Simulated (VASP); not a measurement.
# CaMg2 (I4/mmm) in VASP: single point with LDA

Aim: the single point of CaMg2 with LDA.

All numbers are computed with VASP 6.6.1; they aren't measurements. Logs are shortened: lines on timing, memory, paths and dates and some standing lists are left out, and cuts for length are marked.

## Step 1: The cell of the first run

It takes space group I4/mmm (No. 139, tetragonal). Conventional cell: a = 3.575 Å, b = 3.575 Å, c = 11.732 Å, α = 90.00°, β = 90.00°, γ = 90.00°. Within 4.4 Å of Ca (site symmetry 4/mmm) lie 10 Mg at 3.32 to 3.71 Å and 4 Ca at 3.57 Å. Within 3.9 Å of Mg (site symmetry 4mm) lie 8 Mg at 2.97 to 3.57 Å and 5 Ca at 3.32 to 3.71 Å.

## Step 2: Single point, LDA (strained)

The input, INCAR:

```
PREC     = Accurate       # precision mode
ENCUT    = 520            # plane-wave cutoff, eV
EDIFF    = 1E-7           # SCF threshold, eV
ISMEAR   = 0              # smearing method
SIGMA    = 0.1            # smearing width, eV
LREAL    = False          # projectors in reciprocal space
LASPH    = True           # aspherical terms in the spheres
NELM     = 100            # most SCF steps
ALGO     = Normal         # electronic algorithm
ISIF     = 2              # what is computed and relaxed
LWAVE    = False          # write WAVECAR
LCHARG   = True           # write CHGCAR
LELF     = True           # ELF
LVHAR    = True         
NBANDS   = 14             # bands
```

The input, KPOINTS:

```
Automatic mesh
0
Gamma
  16 16 16
```

The input, POSCAR:

```
CaMg2
1.0
   -1.7873552446      1.7873552446      5.8662061471
    1.7873552446     -1.7873552446      5.8662061471
    1.7873552446      1.7873552446     -5.8662061471
Ca Mg
1 2
Direct
    0.5000000000      0.5000000000      0.0000000000
    0.8161129900      0.8161129900      0.0000000000
    0.1838870100      0.1838870100      0.0000000000
```

Potentials or basis: VASP PAW LDA potentials, release 64 (Ca_sv, Mg).

Started as:

```bash
> cat potpaw_LDA.64/Ca_sv/POTCAR potpaw_LDA.64/Mg/POTCAR > POTCAR
> mpirun -np 1 vasp_std > vasp.out
```

OUTCAR:

```text
PREC = Accurate
   ENCUT = 520
   EDIFF = 1E-7
   ISMEAR = 0
   LREAL = False
   LASPH = True
   NELM = 100
   ISIF = 2

 ion  position               nearest neighbor table
   1  0.500  0.500  0.000-   3 3.32   3 3.32   3 3.32   2 3.32   3 3.32   2 3.32   2 3.32   2 3.32

   2  0.816  0.816  0.000-   3 2.97   3 2.97   3 2.97   3 2.97   1 3.32   1 3.32   1 3.32   1 3.32

   3  0.184  0.184  0.000-   2 2.97   2 2.97   2 2.97   2 2.97   1 3.32   1 3.32   1 3.32   1 3.32

  LATTYP: Found a body centered tetragonal cell.
 ALAT       =     3.5747104892
 C/A-ratio  =     3.2820594366

  Lattice vectors:

 A1 = (  -1.7873552446,   1.7873552446,   5.8662061471)
 A2 = (   1.7873552446,  -1.7873552446,   5.8662061471)
 A3 = (   1.7873552446,   1.7873552446,  -5.8662061471)

Analysis of symmetry for initial positions (statically):
=====================================================================
 Subroutine PRICEL returns:
 Original cell was already a primitive cell.

 Routine SETGRP: Setting up the symmetry group for a
 body centered tetragonal supercell.

 Subroutine GETGRP returns: Found 16 space group operations
 (whereof 16 operations were pure point group operations)
 out of a pool of 16 trial point group operations.

The static configuration has the point symmetry D_4h.

Analysis of symmetry for dynamics (positions and initial velocities):
=====================================================================
 Subroutine PRICEL returns:
 Original cell was already a primitive cell.

 Routine SETGRP: Setting up the symmetry group for a
 body centered tetragonal supercell.

 Subroutine GETGRP returns: Found 16 space group operations
 (whereof 16 operations were pure point group operations)
 out of a pool of 16 trial point group operations.

The dynamic configuration has the point symmetry D_4h.

 Subroutine INISYM returns: Found 16 space group operations
 (whereof 16 operations are pure point group operations),
 and found     1 'primitive' translations

----------------------------------------------------------------------------------------

                                     Primitive cell

  volume of cell :      74.9616

  direct lattice vectors                    reciprocal lattice vectors
    -1.787355245  1.787355245  5.866206147     0.000000000  0.279742934  0.085233963
     1.787355245 -1.787355245  5.866206147     0.279742934  0.000000000  0.085233963
     1.787355245  1.787355245 -5.866206147     0.279742934  0.279742934  0.000000000

  length of vectors
     6.387617091  6.387617091  6.387617091     0.292439631  0.292439631  0.395616251
[... 91 lines left out ...]
   POTIM  = 0.5000    time-step for ionic-motion
   TEBEG  =    0.0;   TEEND  =   0.0 temperature during run
   PSTRESS=    0.0 pullay stress
   NELECT =      14.0000    total number of electrons
   NUPDOWN=      -1.0000    fix difference up-down
   EMIN   =  10.00;   EMAX   =-10.00  energy-range for DOS
   EFERMI =   0.00;   METHOD = LEGACY
   ISMEAR =     0;   SIGMA  =   0.10  broadening in eV -4-tet -1-fermi 0-gaus
   EFERMI_NEDOS =   21; number of points for ismear=-14 and -15
   IALGO  =     38    algorithm
   IMIX   =      4    mixing-type and parameters
     AMIX     =   0.40;   BMIX     =  1.00
     AMIX_MAG =   1.60;   BMIX_MAG =  1.00
  volume/ion in A,a.u.               =      24.99       168.62
  Fermi-wavevector in a.u.,A,eV,Ry     =   0.935774  1.768357 11.914264  0.875674
  Thomas-Fermi vector in A             =   2.062716
   LORBIT       =      0    0 simple, 1 ext, 2 COOP (PROOUT), +10 PAW based schemes
   GGA     = CA    functional components
   LHFCALC =     F    Hartree Fock is set to
   AEXX    =    0.0000 exact exchange contribution
   IVDW    =     0    specifies the selected vdW correction
   LEPSILON=     F    determine dielectric tensor
   LRPA    =     F    only Hartree local field effects (RPA)
 non-spin polarized calculation
 Gauss-broadening in eV      SIGMA  =   0.10
  energy-cutoff  :      520.00
  volume of cell :       74.96
 maximum number of plane-waves:      2045
   NGX = 23   NGY = 23   NGZ = 23

 number of electron      14.0000001 magnetization

 Free energy of the ion-electron system (eV)
  ---------------------------------------------------
  ext. energy  EPLUGINS =         0.00000000
  ---------------------------------------------------
  free energy    TOTEN  =        -6.09342471 eV

  energy without entropy =       -6.08568226  energy(sigma->0) =       -6.08955349

 E-fermi :   2.7663     XC(G=0):  -8.9061

 val. band max:        2.7633233031   @ k =  -0.4375   0.2500   0.0000
 cond. band min:       2.7687874149   @ k =   0.3750   0.1250   0.0625
 fundamental gap:      0.0054641118
 Fermi energy:         2.7663071329

 k-point     1 :       0.0000    0.0000    0.0000
  band No.  band energies     occupation
      1     -38.0262      2.00000
      2     -19.3655      2.00000
      3     -19.2659      2.00000
      4     -19.2659      2.00000
      5      -3.4677      2.00000
      6       1.0361      2.00000
      7       1.1864      2.00000
      8       4.0525      0.00000
      9       5.7514      0.00000
     10       5.7514      0.00000
     11       6.6085      0.00000
     12       7.3160      0.00000
     13       7.7619      0.00000
     14       9.0703      0.00000
[... 377 lines left out ...]
      1     -38.0249      2.00000
      2     -19.3636      2.00000
      3     -19.2735      2.00000
      4     -19.2726      2.00000
      5      -3.3713      2.00000
      6       1.1392      2.00000
      7       1.2375      2.00000
      8       4.0669      0.00000
      9       5.3386      0.00000
     10       5.6376      0.00000
     11       6.6075      0.00000
     12       7.1141      0.00000
     13       7.7325      0.00000
     14       8.5916      0.00000

 [... further k-points ...]
[... 5 lines left out ...]
  --------------------------------------------------------------------------------------
  -------------------------------------------------------------------------------------
  Total        0.7055474      0.7055474      0.7393239      0.0000000     -0.0000000      0.0000000
  in kB       15.0798731     15.0798731     15.8017884      0.0000000     -0.0000000      0.0000000
  external PRESSURE =      15.3205115 kB  Pullay stress =       0.0000000 kB

 VOLUME and BASIS-vectors are now :
 -----------------------------------------------------------------------------
  energy-cutoff  :      520.00
  volume of cell :       74.96
      direct lattice vectors                 reciprocal lattice vectors
    -1.787355245  1.787355245  5.866206147     0.000000000  0.279742934  0.085233963
     1.787355245 -1.787355245  5.866206147     0.279742934  0.000000000  0.085233963
     1.787355245  1.787355245 -5.866206147     0.279742934  0.279742934  0.000000000

 POSITION                                       TOTAL-FORCE (eV/Angst)
 -----------------------------------------------------------------------------------
      0.00000      0.00000      5.86621         0.000000      0.000000      0.000000
      0.00000      0.00000      9.57497        -0.000000     -0.000000      0.108435
      0.00000      0.00000      2.15744         0.000000      0.000000     -0.108435
 -----------------------------------------------------------------------------------
    total drift:                                0.000000     -0.000000      0.000000

  FREE ENERGIE OF THE ION-ELECTRON SYSTEM (eV)
  ---------------------------------------------------
  free  energy   TOTEN  =        -6.0934247131 eV

  energy  without entropy=       -6.0856822643  energy(sigma->0) =       -6.08955349
```

stdout:

```text
POSCAR found type information on POSCAR CaMg
 POSCAR found :  2 types and       3 ions
 scaLAPACK will be used
 LDA part: xc-table for (Slater(with rela. corr.)+CA(PZ))
 , standard interpolation
 POSCAR, INCAR and KPOINTS ok, starting setup
 FFT: planning ... GRIDC
 FFT: planning ... GRID_SOFT
 FFT: planning ... GRID
 WAVECAR not read
 entering main loop
```

Run time: 11 min. Hardware: 1 thread of Intel Xeon Platinum 8259CL at 2.50GHz (Skylake/Cascade Lake), shared host; peak memory 0.57 GiB.

What came out:

```
Free energy            : -6.0934 eV
Pressure               : 1.5 GPa
Largest force          : 0.108 eV/Å
Band gap on the k mesh : zero (bands 7 and 8 overlap by 1.68 eV)
```

Forces in eV/Å, atoms in the order of the input:
```
Ca   0.000  0.000  0.000
Mg   0.000  0.000  0.108
Mg   0.000  0.000 -0.108
```

Caveat: the cell differs from its parent crystal (strained).
